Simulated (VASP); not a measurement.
# W3Cl in VASP: single point with PBE

Aim: the single point of W3Cl with PBE.

All numbers are computed with VASP 6.6.1; they aren't measurements. Logs are shortened: lines on timing, memory, paths and dates and some standing lists are left out, and cuts for length are marked.

### Step 1. The cell of the first run

The cell holds a slab with vacuum, 4 atoms: a = 2.855 Å, b = 2.855 Å, c = 19.445 Å, α = 90.00°, β = 90.00°, γ = 90.00°.

### Step 2. Single point, PBE

Contents of INCAR:

```
SYSTEM = W3Cl
PREC = Accurate
ENCUT = 400
EDIFF = 1E-6
ISMEAR = 0
SIGMA = 0.1
LREAL = .False.
LASPH = .True.
NELM = 120
ALGO = Normal
ISIF = 2
LWAVE = .False.
LCHARG = .False.
LDIPOL = .True.
IDIPOL = 3
DIPOL = 0.5 0.5 0.358
GGA = PE
NBANDS = 32
GGA_COMPAT = .False.
NELMDL = -8
```

Contents of KPOINTS:

```
regular mesh
0
Gamma
  9 9 1
  0 0 0
```

Contents of POSCAR:

```
W3Cl
1.0
    2.8547213223      0.0000000000      0.0000000000
    0.0000000000      2.8547213223      0.0000000000
    0.0000000000      0.0000000000     19.4446428170
W Cl
3 1
Direct
    0.5000000000      0.5000000000      0.2057121870
    0.0000000000      0.0000000000      0.3071173005
    0.5000000000      0.5000000000      0.4085774623
    0.8333333333      0.8333333333      0.5088007016
```

Potentials or basis: VASP PAW PBE potentials, release 64 (W_sv, Cl).

Started as:

```console
cat potpaw_PBE.64/W_sv/POTCAR potpaw_PBE.64/Cl/POTCAR > POTCAR
mpirun -np 1 vasp_std > vasp.out
```

OUTCAR:

```text
SYSTEM = W3Cl
   PREC = Accurate
   ENCUT = 400
   EDIFF = 1E-6
   ISMEAR = 0
   LREAL = .False.
   LASPH = .True.
   NELM = 120
   ISIF = 2
   GGA = PE
   NELMDL = -8

 ion  position               nearest neighbor table
   1  0.500  0.500  0.206-   2 2.82   2 2.82   2 2.82   2 2.82
   2  0.000  0.000  0.307-   1 2.82   1 2.82   1 2.82   1 2.82   3 2.82   3 2.82   3 2.82   3 2.82

   3  0.500  0.500  0.409-   4 2.37   2 2.82   2 2.82   2 2.82   2 2.82   4 2.89   4 2.89
   4  0.833  0.833  0.509-   3 2.37   3 2.89   3 2.89

  LATTYP: Found a simple tetragonal cell.
 ALAT       =     2.8547213223
 C/A-ratio  =     6.8113978990

  Lattice vectors:

 A1 = (   2.8547213223,   0.0000000000,   0.0000000000)
 A2 = (   0.0000000000,   2.8547213223,   0.0000000000)
 A3 = (   0.0000000000,   0.0000000000,  19.4446428170)

Analysis of symmetry for initial positions (statically):
=====================================================================
 Subroutine PRICEL returns:
 Original cell was already a primitive cell.

 Routine SETGRP: Setting up the symmetry group for a
 simple tetragonal supercell.

 Subroutine GETGRP returns: Found  2 space group operations
 (whereof  2 operations were pure point group operations)
 out of a pool of 16 trial point group operations.

The static configuration has the point symmetry C_1h.

Analysis of symmetry for dynamics (positions and initial velocities):
=====================================================================
 Subroutine PRICEL returns:
 Original cell was already a primitive cell.

 Routine SETGRP: Setting up the symmetry group for a
 simple tetragonal supercell.

 Subroutine GETGRP returns: Found  2 space group operations
 (whereof  2 operations were pure point group operations)
 out of a pool of 16 trial point group operations.

The dynamic configuration has the point symmetry C_1h.

 Subroutine INISYM returns: Found  2 space group operations
 (whereof  2 operations are pure point group operations),
 and found     1 'primitive' translations

----------------------------------------------------------------------------------------

                                     Primitive cell

  volume of cell :     158.4628

  direct lattice vectors                    reciprocal lattice vectors
     2.854721322  0.000000000  0.000000000     0.350296890  0.000000000  0.000000000
     0.000000000  2.854721322  0.000000000     0.000000000  0.350296890  0.000000000
     0.000000000  0.000000000 19.444642817     0.000000000  0.000000000  0.051428047

  length of vectors
     2.854721322  2.854721322 19.444642817     0.350296890  0.350296890  0.051428047

  position of ions in fractional coordinates (direct lattice)
     0.500000000  0.500000000  0.205712187
     0.000000000  0.000000000  0.307117301
     0.500000000  0.500000000  0.408577462
     0.833333333  0.833333333  0.508800702

  ion indices of the primitive-cell ions
   primitive index   ion index
                 1           1
                 2           2
                 3           3
                 4           4

----------------------------------------------------------------------------------------

 KPOINTS: regular mesh

Automatic generation of k-mesh.
 Grid dimensions read from file:
 generate k-points for:    9    9    1

 Generating k-lattice:

  Cartesian coordinates                     Fractional coordinates (reciprocal lattice)
     0.038921877  0.000000000  0.000000000     0.111111111  0.000000000  0.000000000
     0.000000000  0.038921877  0.000000000     0.000000000  0.111111111  0.000000000
     0.000000000  0.000000000  0.051428047     0.000000000  0.000000000  1.000000000

  Length of vectors
     0.038921877  0.038921877  0.051428047

  Shift w.r.t. Gamma in fractional coordinates (k-lattice)
     0.000000000  0.000000000  0.000000000

 Subroutine IBZKPT returns following result:
 ===========================================

 Found     25 irreducible k-points:

 Following reciprocal coordinates:
            Coordinates               Weight
  0.000000  0.000000  0.000000      1.000000
  0.111111  0.000000  0.000000      4.000000
  0.222222  0.000000  0.000000      4.000000
  0.333333  0.000000  0.000000      4.000000
  0.444444  0.000000  0.000000      4.000000
  0.111111  0.111111  0.000000      2.000000
[... 16 lines left out ...]
 -0.333333  0.444444  0.000000      4.000000
  0.444444  0.444444  0.000000      2.000000
   k-points           NKPTS =     25   k-points in BZ     NKDIM =     25   number of bands    NBANDS=     32
   number of dos      NEDOS =    301   number of ions     NIONS =      4
   total plane-waves  NPLWV =  51200
   dimension x,y,z NGX =    20 NGY =   20 NGZ =  128
   dimension x,y,z NGXF=    40 NGYF=   40 NGZF=  256
   ions per type =               3   1
   NGX,Y,Z   is equivalent  to a cutoff of  11.65, 11.65, 10.94 a.u.
   NGXF,Y,Z  is equivalent  to a cutoff of  23.29, 23.29, 21.89 a.u.
 SYSTEM =  W3Cl
   PREC   = accura    normal or accurate (medium, high low for compatibility)
   ISTART =      0    job   : 0-new  1-cont  2-samecut
   ICHARG =      2    charge: 1-file 2-atom 10-const
   ISPIN  =      1    spin polarized calculation?
   LNONCOLLINEAR =      F non collinear calculations
   LSORBIT =      F    spin-orbit coupling
   LASPH  =      T    aspherical Exc in radial PAW
   ENCUT  =  400.0 eV  29.40 Ry    5.42 a.u.   4.66  4.66 31.71*2*pi/ulx,y,z
   NELM   =    120;   NELMIN=  2; NELMDL= -8     # of ELM steps
   EDIFF  = 0.1E-05   stopping-criterion for ELM
   LREAL  =      F    real-space projection
   EDIFFG = 0.1E-04   stopping-criterion for IOM
   NSW    =      0    number of steps for IOM
   IBRION =     -1    ionic relax: 0-MD 1-quasi-New 2-CG
   NFREE  =      0    steps in history (QN), initial steepest desc. (CG)
   ISIF   =      2    stress and relaxation
   ISYM   =      2    0-nonsym 1-usesym 2-fastsym
   POTIM  = 0.5000    time-step for ionic-motion
   TEBEG  =    0.0;   TEEND  =   0.0 temperature during run
   PSTRESS=    0.0 pullay stress
   NELECT =      49.0000    total number of electrons
   NUPDOWN=      -1.0000    fix difference up-down
   EMIN   =  10.00;   EMAX   =-10.00  energy-range for DOS
   EFERMI =   0.00;   METHOD = LEGACY
   ISMEAR =     0;   SIGMA  =   0.10  broadening in eV -4-tet -1-fermi 0-gaus
   EFERMI_NEDOS =   21; number of points for ismear=-14 and -15
   IALGO  =     38    algorithm
   IMIX   =      4    mixing-type and parameters
     AMIX     =   0.40;   BMIX     =  1.00
     AMIX_MAG =   1.60;   BMIX_MAG =  1.00
  volume/ion in A,a.u.               =      39.62       267.34
  Fermi-wavevector in a.u.,A,eV,Ry     =   1.107043  2.092007 16.674533  1.225544
  Thomas-Fermi vector in A             =   2.243552
   LORBIT       =      0    0 simple, 1 ext, 2 COOP (PROOUT), +10 PAW based schemes
   GGA     = PE    functional components
   LHFCALC =     F    Hartree Fock is set to
   AEXX    =    0.0000 exact exchange contribution
   IVDW    =     0    specifies the selected vdW correction
   LEPSILON=     F    determine dielectric tensor
   LRPA    =     F    only Hartree local field effects (RPA)
 non-spin polarized calculation
 Gauss-broadening in eV      SIGMA  =   0.10
  energy-cutoff  :      400.00
  volume of cell :      158.46
 maximum number of plane-waves:      2931
   NGX =  9   NGY =  9   NGZ = 63

 dipolmoment           0.000000      0.000000     -0.000969 electrons x Angstroem

 number of electron      49.0000004 magnetization

 dipolmoment           0.000000      0.000000      0.003113 electrons x Angstroem

 Free energy of the ion-electron system (eV)
  ---------------------------------------------------
  ext. energy  EPLUGINS =         0.00000000
  ---------------------------------------------------
  free energy    TOTEN  =       -37.41726806 eV

  energy without entropy =      -37.37962011  energy(sigma->0) =      -37.39844408

 E-fermi :   1.3622     XC(G=0):  -6.1758

 val. band max:        1.3483170396   @ k =   0.3333   0.1111   0.0000
 cond. band min:       1.3698668513   @ k =   0.3333   0.2222   0.0000
 fundamental gap:      0.0215498117
 Fermi energy:         1.3621815986

 k-point     1 :       0.0000    0.0000    0.0000
  band No.  band energies     occupation
      1     -72.8221      2.00000
      2     -72.4389      2.00000
      3     -72.1492      2.00000
      4     -37.3106      2.00000
      5     -36.8780      2.00000
      6     -36.6998      2.00000
[... 24 lines left out ...]
     31       4.8345      0.00000
     32       5.3430      0.00000

 k-point     2 :       0.1111    0.0000    0.0000
  band No.  band energies     occupation
      1     -72.8177      2.00000
      2     -72.4342      2.00000
      3     -72.1459      2.00000
      4     -37.2973      2.00000
      5     -36.8947      2.00000
      6     -36.7524      2.00000
[... 24 lines left out ...]
     31       4.2112      0.00000
     32       5.4185      0.00000

 k-point     3 :       0.2222    0.0000    0.0000
  band No.  band energies     occupation
      1     -72.8067      2.00000
      2     -72.4223      2.00000
      3     -72.1378      2.00000
      4     -37.2707      2.00000
      5     -37.0112      2.00000
      6     -36.8291      2.00000
[... 24 lines left out ...]
     31       4.2945      0.00000
     32       5.1913      0.00000

 k-point     4 :       0.3333    0.0000    0.0000
  band No.  band energies     occupation
      1     -72.7941      2.00000
      2     -72.4087      2.00000
      3     -72.1286      2.00000
      4     -37.2686      2.00000
      5     -37.1940      2.00000
      6     -36.8619      2.00000
[... 654 lines left out ...]
     31       5.8504      0.00000
     32       6.5116      0.00000

 k-point    23 :      -0.3333    0.4444    0.0000
  band No.  band energies     occupation
      1     -72.7601      2.00000
      2     -72.3741      2.00000
      3     -72.0965      2.00000
      4     -37.2583      2.00000
      5     -37.1662      2.00000
      6     -37.0731      2.00000
[... 24 lines left out ...]
     31       5.8430      0.00000
     32       6.5025      0.00000

 k-point    24 :       0.4444    0.4444    0.0000
  band No.  band energies     occupation
      1     -72.7525      2.00000
      2     -72.3666      2.00000
      3     -72.0889      2.00000
      4     -37.2623      2.00000
      5     -37.2329      2.00000
      6     -37.0769      2.00000
[... 24 lines left out ...]
     31       6.4326      0.00000
     32       6.6978      0.00000

 [... further k-points ...]

------------------------ aborting loop because EDIFF is reached ----------------------------------------

 vacuum level on the upper side and lower side of the slab       (xc-potential included)        -0.136        -0.209

  FORCE on cell =-STRESS in cart. coord.  units (eV):
  Direction    XX          YY          ZZ          XY          YZ          ZX
  --------------------------------------------------------------------------------------
  -------------------------------------------------------------------------------------
  Total       -0.4809498     -0.4809498     -0.4586888      1.6127501      1.7337461      1.7337449
  in kB       -4.8627610     -4.8627610     -4.6376852     16.3061061     17.5294649     17.5294531
  external PRESSURE =      -4.7877358 kB  Pullay stress =       0.0000000 kB

 VOLUME and BASIS-vectors are now :
 -----------------------------------------------------------------------------
  energy-cutoff  :      400.00
  volume of cell :      158.46
      direct lattice vectors                 reciprocal lattice vectors
     2.854721322  0.000000000  0.000000000     0.350296890  0.000000000  0.000000000
     0.000000000  2.854721322  0.000000000     0.000000000  0.350296890  0.000000000
     0.000000000  0.000000000 19.444642817     0.000000000  0.000000000  0.051428047

 POSITION                                       TOTAL-FORCE (eV/Angst)
 -----------------------------------------------------------------------------------
      1.42736      1.42736      4.00000        -0.015509     -0.015509      0.076117
      0.00000      0.00000      5.97179        -0.471995     -0.471995      0.070594
      1.42736      1.42736      7.94464         0.106279      0.106279     -0.166176
      2.37893      2.37893      9.89345         0.381225      0.381225      0.019465
 -----------------------------------------------------------------------------------
    total drift:                                0.000231      0.000231     -0.000711

  FREE ENERGIE OF THE ION-ELECTRON SYSTEM (eV)
  ---------------------------------------------------
  free  energy   TOTEN  =       -37.4172680560 eV

  energy  without entropy=      -37.3796201058  energy(sigma->0) =      -37.39844408

 vacuum level on the upper side and lower side of the slab         5.936         5.834
```

Wall time 2.9 min (1 thread of Intel Xeon 8481C, shared host); peak memory 0.26 GiB.

What came out:

```yaml
Free_energy: -37.4173 eV
Largest_force: 0.671 eV/Å
Band_gap_on_the_k_mesh: zero (an odd number of electrons rules out a gap without spin polarisation)
```

Forces in eV/Å, atoms in the order of the input:
```
W   -0.016 -0.016  0.076
W   -0.472 -0.472  0.071
W    0.106  0.106 -0.166
Cl   0.381  0.381  0.019
```

Caveat: spin-orbit coupling is left out, which moves the levels of the heavy elements.

The gap in the log of VASP goes by the Fermi energy; the results here count the filled bands.